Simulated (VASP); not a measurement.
# BiClO (P4/nmm) in VASP: further runs, part 2 of 2

VASP 6.6.1. The steps go on from the part before.

### 3 Relaxation of cell and atoms, PBEsol

This run uses another cell than the first one, of 18.59 Å³/atom.

The input, INCAR:

```
SYSTEM = BiClO
PREC     = Accurate       ! precision mode
ENCUT    = 600            ! plane-wave cutoff, eV
EDIFF    = 1E-6           ! SCF threshold, eV
ISMEAR   = 0              ! smearing method
SIGMA    = 0.02           ! smearing width, eV
LREAL    = .FALSE.        ! projectors in reciprocal space
LASPH    = .TRUE.         ! aspherical terms in the spheres
NELM     = 60             ! most SCF steps
ALGO     = Normal         ! electronic algorithm
ISIF     = 3              ! what is computed and relaxed
LWAVE    = .FALSE.        ! write WAVECAR
LCHARG   = .FALSE.        ! write CHGCAR
GGA      = PS             ! functional
IBRION   = 2              ! ionic algorithm
NSW      = 100            ! ionic steps
EDIFFG   = -0.005         ! ionic threshold
```

The input, KPOINTS:

```
Automatic mesh
0
G
  6 6 4
  0 0 0
```

The input, POSCAR:

```
BiClO
1.0
    3.8900000000      0.0000000000      0.0000000000
    0.0000000000      3.8900000000      0.0000000000
    0.0000000000      0.0000000000      7.3700000000
Bi Cl O
2 2 2
Direct
    0.0000000000      0.5000000000      0.1710000000
    0.5000000000      0.0000000000      0.8290000000
    0.0000000000      0.5000000000      0.6500000000
    0.5000000000      0.0000000000      0.3500000000
    0.0000000000      0.0000000000      0.0000000000
    0.5000000000      0.5000000000      0.0000000000
```

Potentials or basis: VASP PAW PBE potentials, release 64 (Bi_d, Cl, O).

The run is started by

```sh
> cat potpaw_PBE.64/Bi_d/POTCAR potpaw_PBE.64/Cl/POTCAR potpaw_PBE.64/O/POTCAR > POTCAR
> mpirun -np 1 vasp_std > vasp.out
```

OUTCAR:

```text
SYSTEM = BiClO
   PREC = Accurate
   ENCUT = 600
   EDIFF = 1E-6
   ISMEAR = 0
   LREAL = .FALSE.
   LASPH = .TRUE.
   NELM = 60
   ISIF = 3
   GGA = PS
   IBRION = 2
   NSW = 100
   EDIFFG = -0.005

 ion  position               nearest neighbor table
   1  0.000  0.500  0.171-   5 2.32   6 2.32   5 2.32   6 2.32   4 3.05   4 3.05   4 3.05   4 3.05
                             2 3.73   2 3.73   2 3.73   2 3.73
   2  0.500  0.000  0.829-   5 2.32   6 2.32   6 2.32   5 2.32   3 3.05   3 3.05   3 3.05   3 3.05
                             1 3.73   1 3.73   1 3.73   1 3.73
   3  0.000  0.500  0.650-   2 3.05   2 3.05   2 3.05   2 3.05
   4  0.500  0.000  0.350-   1 3.05   1 3.05   1 3.05   1 3.05
   5  0.000  0.000  0.000-   1 2.32   2 2.32   1 2.32   2 2.32
   6  0.500  0.500  0.000-   1 2.32   2 2.32   2 2.32   1 2.32

  LATTYP: Found a simple tetragonal cell.
 ALAT       =     3.8900000000
 C/A-ratio  =     1.8946015424
[... 401 lines left out ...]
  free energy    TOTEN  =       -30.87405329 eV

  energy without entropy =      -30.87405329  energy(sigma->0) =      -30.87405329

 E-fermi :   4.8421     XC(G=0): -10.5637

 val. band max:        4.6836076301   @ k =   0.3333   0.0000   0.5000
 cond. band min:       7.2560405059   @ k =   0.0000   0.0000   0.5000
 fundamental gap:      2.5724328758
 Fermi energy:         4.8421452136

 k-point     1 :       0.0000    0.0000    0.0000
  band No.  band energies     occupation
      1     -17.1205      2.00000
      2     -16.9157      2.00000
      3     -16.9157      2.00000
      4     -16.9125      2.00000
      5     -16.9058      2.00000
      6     -16.8712      2.00000
[... 853 lines left out ...]
     32       9.9802      0.00000
     33      10.3126      0.00000

 [... further k-points ...]

------------------------ aborting loop because EDIFF is reached ----------------------------------------

  FORCE on cell =-STRESS in cart. coord.  units (eV):
  Direction    XX          YY          ZZ          XY          YZ          ZX
  --------------------------------------------------------------------------------------
  -------------------------------------------------------------------------------------
  Total       -0.0010173     -0.0010173     -0.0223494      0.0000000     -0.0000000      0.0000000
  in kB       -0.0147308     -0.0147308     -0.3236123      0.0000000     -0.0000000      0.0000000
  external PRESSURE =      -0.1176913 kB  Pullay stress =       0.0000000 kB
[... 21 lines left out ...]
  FREE ENERGIE OF THE ION-ELECTRON SYSTEM (eV)
  ---------------------------------------------------
  free  energy   TOTEN  =       -30.8740532864 eV

  energy  without entropy=      -30.8740532864  energy(sigma->0) =      -30.87405329

 reached required accuracy - stopping structural energy minimisation
```

OSZICAR:

```text
N       E                     dE             d eps       ncg     rms          rms(c)
DAV:   1     0.701581225860E+03    0.70158E+03   -0.30412E+04  1980   0.215E+03
[... 81 lines left out ...]
       N       E                     dE             d eps       ncg     rms          rms(c)
DAV:   1    -0.308754658790E+02   -0.14495E-02   -0.15395E-01  2473   0.262E+00    0.256E-01
DAV:   2    -0.308744422289E+02    0.10237E-02   -0.56617E-03  2137   0.695E-01    0.112E-01
DAV:   3    -0.308740979642E+02    0.34426E-03   -0.81910E-04  2611   0.313E-01    0.498E-02
DAV:   4    -0.308740553247E+02    0.42639E-04   -0.27169E-04  3011   0.152E-01    0.202E-02
DAV:   5    -0.308740529760E+02    0.23487E-05   -0.41037E-05  2533   0.516E-02    0.112E-02
DAV:   6    -0.308740532864E+02   -0.31043E-06   -0.76449E-06  2045   0.215E-02
  11 F= -.30874053E+02 E0= -.30874053E+02  d E =-.642269E-04
```

Wall time 4.7 min (1 thread of Intel Xeon 6975P-C (Granite Rapids), shared host); peak memory 0.32 GiB.

What came out:

```yaml
Free_energy: -30.8741 eV
Relaxed_volume: 18.44 Å³/atom
Relaxed_cell: a = 3.880 Å, b = 3.880 Å, c = 7.348 Å, α = 90.00°, β = 90.00°, γ = 90.00°
Space_group_after_relaxing_to_0.1_Å: P4/nmm (No. 129)
Energy_gained_by_relaxing: 0.2 meV/atom
Ionic_steps: 11
Pressure_after_relaxing: 0.0 GPa
Band_gap_on_the_k_mesh: 2.57 eV (least direct gap 2.91 eV)
```

Forces in eV/Å, atoms in the order of the input:
```
Bi   0.000  0.000  0.001
Bi   0.000  0.000 -0.001
Cl   0.000  0.000  0.002
Cl   0.000  0.000 -0.002
O    0.000  0.000  0.000
O    0.000  0.000  0.000
```

The path:
```tsv
step	energy change (eV)	largest force (eV/Å)	pressure (GPa)	volume (Å³)
1	0.0000	0.0203	-0.46	111.52
2	-0.0007	0.0853	0.32	110.66
3	-0.0009	0.0630	0.04	110.96
4	-0.0012	0.0154	0.01	110.90
5	-0.0012	0.0163	0.00	110.90
6	-0.0012	0.0134	-0.03	110.89
7	-0.0012	0.0057	-0.02	110.86
8	-0.0012	0.0118	-0.05	110.81
9	-0.0013	0.0059	-0.01	110.84
10	-0.0013	0.0042	-0.03	110.79
11	-0.0013	0.0021	-0.01	110.65
```

Final structure:
```cif
data_structure
_symmetry_space_group_name_H-M 'P 1'
_symmetry_Int_Tables_number 1
_cell_length_a 3.8805
_cell_length_b 3.8805
_cell_length_c 7.3482
_cell_angle_alpha 90.000
_cell_angle_beta 90.000
_cell_angle_gamma 90.000
_cell_volume 110.65
loop_
_atom_site_label
_atom_site_type_symbol
_atom_site_fract_x
_atom_site_fract_y
_atom_site_fract_z
_atom_site_occupancy
Bi1 Bi 0.00000 0.50000 0.17197 1
Bi2 Bi 0.50000 0.00000 0.82803 1
Cl1 Cl 0.00000 0.50000 0.64879 1
Cl2 Cl 0.50000 0.00000 0.35121 1
O1 O 0.00000 0.00000 0.00000 1
O2 O 0.50000 0.50000 0.00000 1
```

Levels at points of the mesh, in eV from the valence-band top:
| k point | band 25 | band 26 | band 27 | band 28 | band 29 | band 30 | band 31 | band 32 |
| --- | --- | --- | --- | --- | --- | --- | --- | --- |
| (0.00, 0.00, 0.00) | -1.05 | -1.05 | -0.95 | -0.75 | 3.10 | 3.78 | 5.36 | 5.36 |
| (0.50, 0.00, 0.00) | -0.90 | -0.90 | -0.04 | -0.04 | 4.57 | 4.57 | 5.21 | 5.21 |
| (0.50, 0.50, 0.00) | -0.70 | -0.70 | -0.57 | -0.57 | 4.13 | 4.13 | 5.83 | 5.83 |
| (0.00, 0.00, 0.50) | -0.81 | -0.81 | -0.38 | -0.34 | 2.57 | 2.98 | 5.38 | 5.38 |
| (0.50, 0.00, 0.50) | -0.69 | -0.69 | -0.04 | -0.04 | 4.37 | 4.37 | 5.30 | 5.30 |
| (0.50, 0.50, 0.50) | -1.42 | -1.42 | -0.57 | -0.57 | 4.54 | 4.54 | 6.07 | 6.07 |

Caveat: the PAW data sets were made with another functional, which shifts forces and pressure a little; spin-orbit coupling is left out, which moves the levels of the heavy elements. A k mesh can miss the band edges.

### 4 Relaxation of shape and atoms at fixed volume, PBEsol (20.33 Å³/atom)

This run uses another cell than the first one, of 20.33 Å³/atom.

The input, INCAR:

```
SYSTEM = BiClO
PREC = Accurate ; ENCUT = 600
EDIFF = 1E-7 ; ISMEAR = 0
SIGMA = 0.02 ; LREAL = .FALSE.
LASPH = .TRUE. ; NELM = 100
ALGO = Normal ; ISIF = 4
LWAVE = .FALSE. ; LCHARG = .FALSE.
GGA = PS ; IBRION = 2
NSW = 50 ; EDIFFG = -0.01
```

The input, KPOINTS:

```
regular mesh
0
G
  6 6 4
  0 0 0
```

The input, POSCAR:

```
BiClO
1.0
    3.9264545908      0.0000000000      0.0000000000
    0.0000000000      3.9264545908      0.0000000000
    0.0000000000      0.0000000000      7.9136249027
Bi Cl O
2 2 2
Direct
    0.0000000000      0.5000000000      0.1618772170
    0.5000000000      0.0000000000      0.8381227830
    0.0000000000      0.5000000000      0.6654380469
    0.5000000000      0.0000000000      0.3345619531
    0.0000000000      0.0000000000      0.0000000000
    0.5000000000      0.5000000000      0.0000000000
```

The run is started by

```sh
> cat potpaw_PBE.64/Bi_d/POTCAR potpaw_PBE.64/Cl/POTCAR potpaw_PBE.64/O/POTCAR > POTCAR
> mpirun -np 1 vasp_std > vasp.out
```

Run time: 5.6 min. Hardware: 1 thread of Intel Xeon 6975P-C (Granite Rapids), shared host; peak memory 0.33 GiB.

The run converged. Its results:

* Free energy: -30.8203 eV
* Energy gained by relaxing: 7.3 meV/atom
* Ionic steps: 9
* Pressure after relaxing: -1.0 GPa
* Band gap on the k mesh: 2.63 eV (least direct gap 3.14 eV)

Step by step:
```tsv
step	energy change (eV)	largest force (eV/Å)	pressure (GPa)	volume (Å³)
1	0.0000	0.3883	-4.11	122.00
2	-0.0142	0.1635	-3.39	122.00
3	-0.0183	0.1939	-2.77	122.00
4	-0.0283	0.1718	-2.39	122.00
5	-0.0387	0.1170	-1.48	122.00
6	-0.0418	0.0738	-1.27	122.00
7	-0.0435	0.0393	-0.95	122.00
8	-0.0435	0.0457	-1.02	122.00
9	-0.0436	0.0017	-0.98	122.00
```

Final structure:
```
CELL_PARAMETERS angstrom
3.86808 0.00000 0.00000
0.00000 3.86808 0.00000
0.00000 0.00000 8.15429
ATOMIC_POSITIONS crystal
Bi 0.00000 0.50000 0.15589
Bi 0.50000 0.00000 0.84411
Cl 0.00000 0.50000 0.67731
Cl 0.50000 0.00000 0.32269
O 0.00000 0.00000 0.00000
O 0.50000 0.50000 0.00000
```

Levels at points of the mesh, in eV from the valence-band top:
| k point | band 26 | band 27 | band 28 | band 29 | band 30 | band 31 |
| --- | --- | --- | --- | --- | --- | --- |
| (0.00, 0.00, 0.00) | -1.07 | -0.95 | -0.65 | 2.80 | 3.37 | 5.35 |
| (0.50, 0.00, 0.00) | -0.85 | -0.02 | -0.02 | 4.53 | 4.53 | 5.30 |
| (0.50, 0.50, 0.00) | -0.83 | -0.58 | -0.58 | 4.10 | 4.10 | 5.65 |
| (0.00, 0.00, 0.50) | -0.91 | -0.59 | -0.51 | 2.63 | 2.93 | 5.30 |
| (0.50, 0.00, 0.50) | -0.75 | 0.00 | 0.00 | 4.41 | 4.41 | 5.32 |
| (0.50, 0.50, 0.50) | -1.04 | -0.58 | -0.58 | 4.37 | 4.37 | 5.81 |

Caveat: the PAW data sets were made with another functional, which shifts forces and pressure a little; spin-orbit coupling is left out, which moves the levels of the heavy elements; this functional lacks dispersion, which binds layers or chains, so the pressure and a relaxed spacing across them are unreliable. A k mesh can miss the band edges.

### 5 Summary

| task | cell | cutoff (eV) | gap on the mesh (eV) | pressure (GPa) |
| --- | --- | --- | --- | --- |
| single point | a = 3.880, b = 3.880, c = 7.369 Å, 6 atoms, atomic positions A | 520 | 2.57 | 0.1 |
| relaxation of cell and atoms | relaxed from a = 3.890, b = 3.890, c = 7.370 Å, 6 atoms, atomic positions B | 600 | 2.57 | 0.0 |
| relaxation of shape and atoms at fixed volume | relaxed from a = 3.926, b = 3.926, c = 7.914 Å, 6 atoms, atomic positions C | 600 | 2.63 | -1.0 |

Alike in all rows: level PBEsol; potentials or basis VASP PAW PBE potentials, release 64 (Bi_d, Cl, O); no spin polarisation; k mesh 6 × 6 × 4; smearing gaussian 0.02 eV.

Caveats: the PAW data sets were made with another functional, which shifts forces and pressure a little; spin-orbit coupling is left out, which moves the levels of the heavy elements; this functional lacks dispersion, which binds layers or chains, so the pressure and a relaxed spacing across them are unreliable (at least some runs).

Absolute energies hang on the potentials; compare differences alone.
